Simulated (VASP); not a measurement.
# LuCd (Pm-3m) in VASP: further runs

LuCd is run at these levels: PBEsol; tasks: single point.

Program: VASP 6.6.1. These are calculated values, not measurements. Logs are shortened: lines on timing, memory, paths and dates and some standing lists are left out, and cuts for length are marked.

### Step 1. The cell of the first run

Symmetry: Pm-3m, No. 221, cubic system. Conventional cell: a = 3.428 Å, b = 3.428 Å, c = 3.428 Å, α = 90.00°, β = 90.00°, γ = 90.00°. Within 3.9 Å of Lu (site symmetry m-3m) lie 8 Cd at 2.97 Å and 6 Lu at 3.43 Å. Cd (site symmetry m-3m) has 8 Lu at 2.97 Å and 6 Cd at 3.43 Å within 3.9 Å.

### Step 2. Single point, PBEsol

Input file INCAR:

```
ALGO = Normal ; EDIFF = 1E-6
ENCUT = 520 ; GGA = PS
ISIF = 2 ; ISMEAR = -1
LASPH = T ; LCHARG = F
LREAL = F ; LWAVE = F
NBANDS = 26 ; NELM = 80
PREC = Accurate ; SIGMA = 0.1
```

Input file KPOINTS:

```
k-points
0
Gamma
  14 14 14
```

Input file POSCAR:

```
LuCd
1.0
    3.4278317435      0.0000000000      0.0000000000
    0.0000000000      3.4278317435      0.0000000000
    0.0000000000      0.0000000000      3.4278317435
Lu Cd
1 1
Direct
    0.5000000000      0.5000000000      0.5000000000
    0.0000000000      0.0000000000      0.0000000000
```

Potentials or basis: VASP PAW PBE potentials, release 64 (Lu, Cd).

On the command line:

```
> cat potpaw_PBE.64/Lu/POTCAR potpaw_PBE.64/Cd/POTCAR > POTCAR
> mpirun -np 1 vasp_std > vasp.out
```

OUTCAR:

```text
EDIFF = 1E-6
   ENCUT = 520
   GGA = PS
   ISIF = 2
   ISMEAR = -1
   LASPH = T
   LREAL = F
   NELM = 80
   PREC = Accurate

 ion  position               nearest neighbor table
   1  0.500  0.500  0.500-   2 2.97   2 2.97   2 2.97   2 2.97   2 2.97   2 2.97   2 2.97   2 2.97

   2  0.000  0.000  0.000-   1 2.97   1 2.97   1 2.97   1 2.97   1 2.97   1 2.97   1 2.97   1 2.97

  LATTYP: Found a simple cubic cell.
 ALAT       =     3.4278317435

  Lattice vectors:

 A1 = (   3.4278317435,   0.0000000000,   0.0000000000)
 A2 = (   0.0000000000,   3.4278317435,   0.0000000000)
 A3 = (   0.0000000000,   0.0000000000,   3.4278317435)

Analysis of symmetry for initial positions (statically):
=====================================================================
 Subroutine PRICEL returns:
 Original cell was already a primitive cell.

 Routine SETGRP: Setting up the symmetry group for a
 simple cubic supercell.

 Subroutine GETGRP returns: Found 48 space group operations
 (whereof 48 operations were pure point group operations)
 out of a pool of 48 trial point group operations.

The static configuration has the point symmetry O_h .

Analysis of symmetry for dynamics (positions and initial velocities):
=====================================================================
 Subroutine PRICEL returns:
 Original cell was already a primitive cell.

 Routine SETGRP: Setting up the symmetry group for a
 simple cubic supercell.

 Subroutine GETGRP returns: Found 48 space group operations
 (whereof 48 operations were pure point group operations)
 out of a pool of 48 trial point group operations.

The dynamic configuration has the point symmetry O_h .

 Subroutine INISYM returns: Found 48 space group operations
 (whereof 48 operations are pure point group operations),
 and found     1 'primitive' translations

----------------------------------------------------------------------------------------

                                     Primitive cell

  volume of cell :      40.2771

[... 71 lines left out ...]
   number of dos      NEDOS =    301   number of ions     NIONS =      2
   total plane-waves  NPLWV =  21952
   dimension x,y,z NGX =    28 NGY =   28 NGZ =   28
   dimension x,y,z NGXF=    56 NGYF=   56 NGZF=   56
   ions per type =               1   1
   NGX,Y,Z   is equivalent  to a cutoff of  13.58, 13.58, 13.58 a.u.
   NGXF,Y,Z  is equivalent  to a cutoff of  27.16, 27.16, 27.16 a.u.
 SYSTEM =  unknown system
   PREC   = accura    normal or accurate (medium, high low for compatibility)
   ISTART =      0    job   : 0-new  1-cont  2-samecut
   ICHARG =      2    charge: 1-file 2-atom 10-const
   ISPIN  =      1    spin polarized calculation?
   LNONCOLLINEAR =      F non collinear calculations
   LSORBIT =      F    spin-orbit coupling
   LASPH  =      T    aspherical Exc in radial PAW
   ENCUT  =  520.0 eV  38.22 Ry    6.18 a.u.   6.37  6.37  6.37*2*pi/ulx,y,z
   NELM   =     80;   NELMIN=  2; NELMDL= -5     # of ELM steps
   EDIFF  = 0.1E-05   stopping-criterion for ELM
   LREAL  =      F    real-space projection
   EDIFFG = 0.1E-04   stopping-criterion for IOM
   NSW    =      0    number of steps for IOM
   IBRION =     -1    ionic relax: 0-MD 1-quasi-New 2-CG
   NFREE  =      0    steps in history (QN), initial steepest desc. (CG)
   ISIF   =      2    stress and relaxation
   ISYM   =      2    0-nonsym 1-usesym 2-fastsym
   POTIM  = 0.5000    time-step for ionic-motion
   TEBEG  =    0.0;   TEEND  =   0.0 temperature during run
   PSTRESS=    0.0 pullay stress
   NELECT =      37.0000    total number of electrons
   NUPDOWN=      -1.0000    fix difference up-down
   EMIN   =  10.00;   EMAX   =-10.00  energy-range for DOS
   EFERMI =   0.00;   METHOD = LEGACY
   ISMEAR =    -1;   SIGMA  =   0.10  broadening in eV -4-tet -1-fermi 0-gaus
   EFERMI_NEDOS =   21; number of points for ismear=-14 and -15
   IALGO  =     38    algorithm
   IMIX   =      4    mixing-type and parameters
     AMIX     =   0.40;   BMIX     =  1.00
     AMIX_MAG =   1.60;   BMIX_MAG =  1.00
  volume/ion in A,a.u.               =      20.14       135.90
  Fermi-wavevector in a.u.,A,eV,Ry     =   1.591436  3.007378 34.459058  2.532669
  Thomas-Fermi vector in A             =   2.689977
   LORBIT       =      0    0 simple, 1 ext, 2 COOP (PROOUT), +10 PAW based schemes
   GGA     = PS    functional components
   LHFCALC =     F    Hartree Fock is set to
   AEXX    =    0.0000 exact exchange contribution
   IVDW    =     0    specifies the selected vdW correction
   LEPSILON=     F    determine dielectric tensor
   LRPA    =     F    only Hartree local field effects (RPA)
 non-spin polarized calculation
  energy-cutoff  :      520.00
  volume of cell :       40.28
 maximum number of plane-waves:      1108
 NGX is ok and might be reduce to    28
   NGX = 13   NGY = 13   NGZ = 13

 number of electron      36.9999996 magnetization

 Free energy of the ion-electron system (eV)
  ---------------------------------------------------
  ext. energy  EPLUGINS =         0.00000000
  ---------------------------------------------------
  free energy    TOTEN  =        -6.50372136 eV

  energy without entropy =       -6.44746048  energy(sigma->0) =       -6.47559092

 E-fermi :   3.6914     XC(G=0): -12.2009

 val. band max:        3.6756769769   @ k =   0.2143   0.2143   0.2143
 cond. band min:       3.6943795507   @ k =   0.1429   0.0000   0.0000
 fundamental gap:      0.0187025737
 Fermi energy:         3.6914173248

 k-point     1 :       0.0000    0.0000    0.0000
  band No.  band energies     occupation
      1     -52.5334      2.00000
      2     -23.1253      2.00000
      3     -23.1253      2.00000
      4     -23.1253      2.00000
      5      -5.7074      2.00000
      6      -5.7074      2.00000
[... 685 lines left out ...]
     25      14.0661      0.00000
     26      14.8260      0.00000

 [... further k-points ...]
[... 5 lines left out ...]
  --------------------------------------------------------------------------------------
  -------------------------------------------------------------------------------------
  Total        3.8821035      3.8821035      3.8821035      0.0000000      0.0000000     -0.0000000
  in kB      154.4255684    154.4255684    154.4255684      0.0000000      0.0000000     -0.0000000
  external PRESSURE =     154.4255684 kB  Pullay stress =       0.0000000 kB

 VOLUME and BASIS-vectors are now :
 -----------------------------------------------------------------------------
  energy-cutoff  :      520.00
  volume of cell :       40.28
      direct lattice vectors                 reciprocal lattice vectors
     3.427831744  0.000000000  0.000000000     0.291729605  0.000000000  0.000000000
     0.000000000  3.427831744  0.000000000     0.000000000  0.291729605  0.000000000
     0.000000000  0.000000000  3.427831744     0.000000000  0.000000000  0.291729605

 POSITION                                       TOTAL-FORCE (eV/Angst)
 -----------------------------------------------------------------------------------
      1.71392      1.71392      1.71392         0.000000      0.000000      0.000000
      0.00000      0.00000      0.00000         0.000000      0.000000      0.000000
 -----------------------------------------------------------------------------------
    total drift:                                0.000000      0.000000      0.000000

  FREE ENERGIE OF THE ION-ELECTRON SYSTEM (eV)
  ---------------------------------------------------
  free  energy   TOTEN  =        -6.5037213620 eV

  energy  without entropy=       -6.4474604793  energy(sigma->0) =       -6.47559092
```

stdout:

```text
POSCAR found type information on POSCAR LuCd
 POSCAR found :  2 types and       2 ions
 scaLAPACK will be used
 -----------------------------------------------------------------------------
|                                                                             |
|                                                                             |
|     You enforced a specific xc type in the INCAR file but a different       |
|     I HOPE YOU KNOW WHAT YOU ARE DOING!                                     |
|                                                                             |
 -----------------------------------------------------------------------------

 LDA part: xc-table for (Slater+PW92), standard interpolation
 POSCAR, INCAR and KPOINTS ok, starting setup
 FFT: planning ... GRIDC
 FFT: planning ... GRID_SOFT
 FFT: planning ... GRID
 WAVECAR not read
 entering main loop
```

Run time: 56 s. Hardware: 1 thread of AMD EPYC 9R45 (Zen 5), shared host; peak memory 0.24 GiB.

Results:

* Free energy: -6.5037 eV
* Pressure: 15.4 GPa
* Band gap on the k mesh: zero (an odd number of electrons rules out a gap without spin polarisation)

Caveat: the cell stands under pressure; the PAW data sets were made with another functional, which shifts forces and pressure a little; spin-orbit coupling is left out, which moves the levels of the heavy elements.

### Step 3. Single point, PBEsol

This run uses another cell than the first one, of 20.99 Å³/atom.

Input file INCAR:

```
SYSTEM = LuCd
  ALGO = Normal
  EDIFF = 1E-6
  ENCUT = 520
  GGA = PS
  ISIF = 2
  ISMEAR = -1
  LASPH = .TRUE.
  LCHARG = .FALSE.
  LREAL = .FALSE.
  LWAVE = .FALSE.
  NBANDS = 26
  NELM = 80
  PREC = Accurate
  SIGMA = 0.1
```

Input file KPOINTS:

```
k-points
0
G
  14 14 14
  0 0 0
```

Input file POSCAR:

```
LuCd
1.0
    3.4753007867      0.0000000000      0.0000000000
    0.0000000000      3.4753007867      0.0000000000
    0.0000000000      0.0000000000      3.4753007867
Lu Cd
1 1
Direct
    0.5000000000      0.5000000000      0.5000000000
    0.0000000000      0.0000000000      0.0000000000
```

Potentials or basis: VASP PAW PBE potentials, release 64 (Lu, Cd).

On the command line:

```
> cat potpaw_PBE.64/Lu/POTCAR potpaw_PBE.64/Cd/POTCAR > POTCAR
> mpirun -np 1 vasp_std > vasp.out
```

Run time: 59 s. Hardware: 1 thread of AMD EPYC 9R45 (Zen 5), shared host; peak memory 0.24 GiB.

It converged, with:

```yaml
Free_energy: -6.6403 eV
Pressure: 10.4 GPa
Band_gap_on_the_k_mesh: zero (an odd number of electrons rules out a gap without spin polarisation)
```

Levels at points of the mesh, in eV from the Fermi level:
```tsv
k point	band 15	band 16	band 17	band 18	band 19	band 20	band 21	band 22	band 23	band 24
(0.00, 0.00, 0.00)	-5.06	-5.06	-5.03	0.21	0.21	4.98	4.98	4.98	5.24	5.24
(0.50, 0.00, 0.00)	-5.01	-5.01	-4.60	-4.21	0.23	1.53	1.53	4.84	6.16	9.34
(0.50, 0.50, 0.00)	-5.02	-5.01	-3.87	-0.61	-0.61	0.04	3.48	3.48	6.42	7.10
(0.50, 0.50, 0.50)	-5.03	-5.03	-2.18	-2.18	-2.18	0.94	5.43	5.43	5.43	6.61
```

Caveat: the cell stands under pressure; the PAW data sets were made with another functional, which shifts forces and pressure a little; spin-orbit coupling is left out, which moves the levels of the heavy elements.

### Step 4. Single point, PBEsol

This run uses another cell than the first one, of 21.60 Å³/atom.

Input file INCAR:

```
ALGO = Normal
EDIFF = 1E-6
ENCUT = 520
GGA = PS
ISIF = 2
ISMEAR = -1
LASPH = True
LCHARG = False
LREAL = False
LWAVE = False
NBANDS = 26
NELM = 80
PREC = Accurate
SIGMA = 0.1
```

Input file KPOINTS:

```
k-points
0
Gamma
  14 14 14
```

Input file POSCAR:

```
LuCd
1.0
    3.5089765929      0.0000000000      0.0000000000
    0.0000000000      3.5089765929      0.0000000000
    0.0000000000      0.0000000000      3.5089765929
Lu Cd
1 1
Direct
    0.5000000000      0.5000000000      0.5000000000
    0.0000000000      0.0000000000      0.0000000000
```

On the command line:

```
> cat potpaw_PBE.64/Lu/POTCAR potpaw_PBE.64/Cd/POTCAR > POTCAR
> mpirun -np 1 vasp_std > vasp.out
```

It took 62 s on 1 thread of AMD EPYC 9R45 (Zen 5), shared host; peak memory 0.24 GiB.

The run converged. Its results:

```
Free energy            : -6.7084 eV
Pressure               : 7.3 GPa
Band gap on the k mesh : zero (an odd number of electrons rules out a gap without spin polarisation)
```

Levels at points of the mesh, in eV from the Fermi level:
| k point | band 16 | band 17 | band 18 | band 19 | band 20 | band 21 | band 22 | band 23 |
| --- | --- | --- | --- | --- | --- | --- | --- | --- |
| (0.00, 0.00, 0.00) | -5.11 | -5.10 | 0.22 | 0.22 | 4.85 | 4.85 | 4.85 | 5.09 |
| (0.50, 0.00, 0.00) | -5.07 | -4.52 | -4.22 | 0.27 | 1.52 | 1.52 | 4.73 | 5.98 |
| (0.50, 0.50, 0.00) | -5.08 | -3.81 | -0.64 | -0.64 | 0.00 | 3.39 | 3.39 | 6.24 |
| (0.50, 0.50, 0.50) | -5.09 | -2.09 | -2.09 | -2.09 | 0.82 | 5.23 | 5.23 | 5.23 |

Caveat: the cell stands under pressure; the PAW data sets were made with another functional, which shifts forces and pressure a little; spin-orbit coupling is left out, which moves the levels of the heavy elements.

[end of part 1 of 2]
